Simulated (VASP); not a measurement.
# Zr2AlC (P6_3/mmc) in VASP: single point with r2SCAN

Aim: the single point of Zr2AlC with r2SCAN.

Program: VASP 6.6.1. These are calculated values, not measurements. Logs are shortened: lines on timing, memory, paths and dates and some standing lists are left out, and cuts for length are marked.

## Step 1: The cell of the first run

It takes space group P6_3/mmc (No. 194, hexagonal). Conventional cell: a = 3.254 Å, b = 3.254 Å, c = 14.269 Å, α = 90.00°, β = 90.00°, γ = 120.00°. Within 3.0 Å of Zr (site symmetry 3m) lie 3 C at 2.26 Å and 3 Al at 2.97 Å. Al (site symmetry -6m2) has 6 Zr at 2.97 Å and 6 Al at 3.25 Å and 6 C at 4.03 Å within 4.1 Å. C (site symmetry -3m) has 6 Zr at 2.26 Å within 3.0 Å.

## Step 2: Single point, r2SCAN (16.35 Å³/atom)

POSCAR reads:

```
Zr2AlC
1.0
    3.2537647330      0.0000000000      0.0000000000
   -1.6268823665      2.8178429167      0.0000000000
    0.0000000000      0.0000000000     14.2686848728
Zr Al C
4 2 2
Direct
    0.3333333333      0.6666666667      0.0886543658
    0.6666666667      0.3333333333      0.5886543658
    0.6666666667      0.3333333333      0.9113456342
    0.3333333333      0.6666666667      0.4113456342
    0.3333333333      0.6666666667      0.7500000000
    0.6666666667      0.3333333333      0.2500000000
    0.0000000000      0.0000000000      0.0000000000
    0.0000000000      0.0000000000      0.5000000000
```

INCAR.step1 reads:

```
SYSTEM = Zr2AlC
PREC = Accurate ; ENCUT = 520
ISMEAR = 0 ; SIGMA = 0.1
LREAL = .False. ; LASPH = .True.
NELM = 80 ; NBANDS = 41
GGA = PE ; ALGO = Normal
EDIFF = 1E-4 ; LWAVE = .True.
LCHARG = .False.
```

INCAR.step2 reads:

```
SYSTEM = Zr2AlC
PREC = Accurate ; ENCUT = 520
EDIFF = 1E-7 ; ISMEAR = 0
SIGMA = 0.1 ; LREAL = .False.
LASPH = .True. ; NELM = 80
ALGO = Normal ; ISIF = 2
LWAVE = .False. ; LCHARG = .False.
METAGGA = R2SCAN ; LMIXTAU = .True.
NBANDS = 41 ; ISTART = 1
```

KPOINTS reads:

```
Automatic mesh
0
Gamma
  12 12 4
  0 0 0
```

Potentials or basis: VASP PAW PBE potentials, release 64 (Zr_sv, Al, C).

Launch:

```console
cat potpaw_PBE.64/Zr_sv/POTCAR potpaw_PBE.64/Al/POTCAR potpaw_PBE.64/C/POTCAR > POTCAR
cp INCAR.step1 INCAR
mpirun -np 1 vasp_std > vasp.out
cp INCAR.step2 INCAR
mpirun -np 1 vasp_std > vasp.out
```

OUTCAR:

```text
SYSTEM = Zr2AlC
   PREC = Accurate
   ENCUT = 520
   EDIFF = 1E-7
   ISMEAR = 0
   LREAL = .False.
   LASPH = .True.
   NELM = 80
   ISIF = 2
   METAGGA = R2SCAN
   ISTART = 1

 ion  position               nearest neighbor table
   1  0.333  0.667  0.089-   7 2.26   7 2.26   7 2.26   6 2.97   6 2.97   6 2.97   3 3.15   3 3.15
                             3 3.15
   2  0.667  0.333  0.589-   8 2.26   8 2.26   8 2.26   5 2.97   5 2.97   5 2.97   4 3.15   4 3.15
                             4 3.15
   3  0.667  0.333  0.911-   7 2.26   7 2.26   7 2.26   5 2.97   5 2.97   5 2.97   1 3.15   1 3.15
                             1 3.15
   4  0.333  0.667  0.411-   8 2.26   8 2.26   8 2.26   6 2.97   6 2.97   6 2.97   2 3.15   2 3.15
                             2 3.15
   5  0.333  0.667  0.750-   2 2.97   3 2.97   2 2.97   3 2.97   2 2.97   3 2.97
   6  0.667  0.333  0.250-   1 2.97   4 2.97   1 2.97   4 2.97   1 2.97   4 2.97
   7  0.000  0.000  0.000-   1 2.26   3 2.26   1 2.26   3 2.26   3 2.26   1 2.26
   8  0.000  0.000  0.500-   2 2.26   4 2.26   4 2.26   2 2.26   2 2.26   4 2.26

  LATTYP: Found a hexagonal cell.
 ALAT       =     3.2537647330
 C/A-ratio  =     4.3852847528

  Lattice vectors:

 A1 = (   3.2537647330,   0.0000000000,   0.0000000000)
 A2 = (  -1.6268823665,   2.8178429167,   0.0000000000)
 A3 = (   0.0000000000,   0.0000000000,  14.2686848728)

Analysis of symmetry for initial positions (statically):
=====================================================================
 Subroutine PRICEL returns:
 Original cell was already a primitive cell.

 Routine SETGRP: Setting up the symmetry group for a
 hexagonal supercell.

 Subroutine GETGRP returns: Found 24 space group operations
 (whereof 12 operations were pure point group operations)
 out of a pool of 24 trial point group operations.

The static configuration has the point symmetry D_3d.
 The point group associated with its full space group is D_6h.

Analysis of symmetry for dynamics (positions and initial velocities):
=====================================================================
 Subroutine PRICEL returns:
 Original cell was already a primitive cell.

 Routine SETGRP: Setting up the symmetry group for a
 hexagonal supercell.

 Subroutine GETGRP returns: Found 24 space group operations
 (whereof 12 operations were pure point group operations)
 out of a pool of 24 trial point group operations.

[... 116 lines left out ...]
   NSW    =      0    number of steps for IOM
   IBRION =     -1    ionic relax: 0-MD 1-quasi-New 2-CG
   NFREE  =      0    steps in history (QN), initial steepest desc. (CG)
   ISIF   =      2    stress and relaxation
   ISYM   =      2    0-nonsym 1-usesym 2-fastsym
   POTIM  = 0.5000    time-step for ionic-motion
   TEBEG  =    0.0;   TEEND  =   0.0 temperature during run
   PSTRESS=    0.0 pullay stress
   NELECT =      62.0000    total number of electrons
   NUPDOWN=      -1.0000    fix difference up-down
   EMIN   =  10.00;   EMAX   =-10.00  energy-range for DOS
   EFERMI =   0.00;   METHOD = LEGACY
   ISMEAR =     0;   SIGMA  =   0.10  broadening in eV -4-tet -1-fermi 0-gaus
   EFERMI_NEDOS =   21; number of points for ismear=-14 and -15
   IALGO  =     38    algorithm
   IMIX   =      4    mixing-type and parameters
     AMIX     =   0.40;   BMIX     =  1.00
     AMIX_MAG =   1.60;   BMIX_MAG =  1.00
  volume/ion in A,a.u.               =      16.35       110.36
  Fermi-wavevector in a.u.,A,eV,Ry     =   1.276370  2.411989 22.165513  1.629119
  Thomas-Fermi vector in A             =   2.409029
   LORBIT       =      0    0 simple, 1 ext, 2 COOP (PROOUT), +10 PAW based schemes
   METAGGA = R2SCAN    functional components
   LHFCALC =     F    Hartree Fock is set to
   AEXX    =    0.0000 exact exchange contribution
   IVDW    =     0    specifies the selected vdW correction
   LEPSILON=     F    determine dielectric tensor
   LRPA    =     F    only Hartree local field effects (RPA)
 non-spin polarized calculation
 Gauss-broadening in eV      SIGMA  =   0.10
  energy-cutoff  :      520.00
  volume of cell :      130.82
 maximum number of plane-waves:      3576
   NGX = 13   NGY = 13   NGZ = 53

 number of electron      62.0000001 magnetization

 Free energy of the ion-electron system (eV)
  ---------------------------------------------------
  ext. energy  EPLUGINS =         0.00000000
  ---------------------------------------------------
  free energy    TOTEN  =      -130.14685599 eV

  energy without entropy =     -130.12913798  energy(sigma->0) =     -130.13799698

 E-fermi :   8.6494     XC(G=0): -12.0688

 val. band max:        8.6464576559   @ k =   0.1667   0.0833   0.0000
 cond. band min:       8.6510092984   @ k =   0.2500   0.0833   0.2500
 fundamental gap:      0.0045516425
 Fermi energy:         8.6493808220

 k-point     1 :       0.0000    0.0000    0.0000
  band No.  band energies     occupation
      1     -41.1672      2.00000
      2     -41.1669      2.00000
      3     -41.0649      2.00000
      4     -41.0646      2.00000
      5     -19.0280      2.00000
      6     -19.0163      2.00000
[... 1045 lines left out ...]
     40      12.9731      0.00000
     41      13.0923      0.00000

 [... further k-points ...]

------------------------ aborting loop because EDIFF is reached ----------------------------------------

  FORCE on cell =-STRESS in cart. coord.  units (eV):
  Direction    XX          YY          ZZ          XY          YZ          ZX
  --------------------------------------------------------------------------------------
  -------------------------------------------------------------------------------------
  Total        7.5365382      7.5365382      7.3907018      0.0000000      0.0000000     -0.0000000
  in kB       92.2987068     92.2987068     90.5126721      0.0000000      0.0000000     -0.0000000
  external PRESSURE =      91.7033619 kB  Pullay stress =       0.0000000 kB

 VOLUME and BASIS-vectors are now :
 -----------------------------------------------------------------------------
  energy-cutoff  :      520.00
  volume of cell :      130.82
      direct lattice vectors                 reciprocal lattice vectors
     3.253764733  0.000000000  0.000000000     0.307336296  0.177440693  0.000000000
    -1.626882367  2.817842917  0.000000000     0.000000000  0.354881386  0.000000000
     0.000000000  0.000000000 14.268684873     0.000000000  0.000000000  0.070083544

 POSITION                                       TOTAL-FORCE (eV/Angst)
 -----------------------------------------------------------------------------------
     -0.00000      1.87856      1.26498        -0.000000     -0.000000      0.022398
      1.62688      0.93928      8.39932        -0.000000      0.000000      0.022398
      1.62688      0.93928     13.00370        -0.000000      0.000000     -0.022398
     -0.00000      1.87856      5.86936         0.000000      0.000000     -0.022398
     -0.00000      1.87856     10.70151         0.000000      0.000000      0.000000
      1.62688      0.93928      3.56717        -0.000000     -0.000000      0.000000
      0.00000      0.00000      0.00000        -0.000000      0.000000      0.000000
      0.00000      0.00000      7.13434        -0.000000      0.000000      0.000000
 -----------------------------------------------------------------------------------
    total drift:                                0.000000     -0.000000      0.000000

  FREE ENERGIE OF THE ION-ELECTRON SYSTEM (eV)
  ---------------------------------------------------
  free  energy   TOTEN  =      -130.1468559907 eV

  energy  without entropy=     -130.1291379751  energy(sigma->0) =     -130.13799698
```

OSZICAR.step1:

```text
N       E                     dE             d eps       ncg     rms          rms(c)
DAV:   1     0.561752974226E+03    0.56175E+03   -0.31823E+04  4674   0.148E+03
DAV:   2    -0.212931960026E+02   -0.58305E+03   -0.56029E+03  5458   0.415E+02
DAV:   3    -0.715765839917E+02   -0.50283E+02   -0.49210E+02  7475   0.970E+01
DAV:   4    -0.749070183408E+02   -0.33304E+01   -0.33233E+01  7004   0.227E+01
DAV:   5    -0.750844526236E+02   -0.17743E+00   -0.17741E+00  6731   0.444E+00    0.384E+01
DAV:   6    -0.650649883647E+02    0.10019E+02   -0.56054E+01  5200   0.287E+01    0.144E+01
DAV:   7    -0.652008421305E+02   -0.13585E+00   -0.63435E+00  6457   0.973E+00    0.651E+00
DAV:   8    -0.651898898383E+02    0.10952E-01   -0.63069E-01  5778   0.315E+00    0.150E+00
DAV:   9    -0.651872447547E+02    0.26451E-02   -0.95453E-02  6201   0.117E+00    0.670E-01
DAV:  10    -0.651877345596E+02   -0.48980E-03   -0.15298E-02  5828   0.738E-01    0.849E-02
DAV:  11    -0.651877030324E+02    0.31527E-04   -0.76616E-04  5706   0.171E-01
   1 F= -.65187703E+02 E0= -.65179233E+02  d E =-.169401E-01
```

It took 12 min on 1 thread of Intel Xeon Platinum 8488C (Sapphire Rapids), shared host; peak memory 0.42 GiB.

What came out:

```
Free energy            : -130.1469 eV
Pressure               : 9.2 GPa
Largest force          : 0.022 eV/Å
Band gap on the k mesh : zero (bands 31 and 32 overlap by 2.40 eV)
```

Forces in eV/Å, atoms in the order of the input:
```
Zr   0.000  0.000  0.022
Zr   0.000  0.000  0.022
Zr   0.000  0.000 -0.022
Zr   0.000  0.000 -0.022
Al   0.000  0.000  0.000
Al   0.000  0.000  0.000
C    0.000  0.000  0.000
C    0.000  0.000  0.000
```

Caveat: the cell stands under pressure; the PAW data sets were made with another functional, which shifts forces and pressure a little.
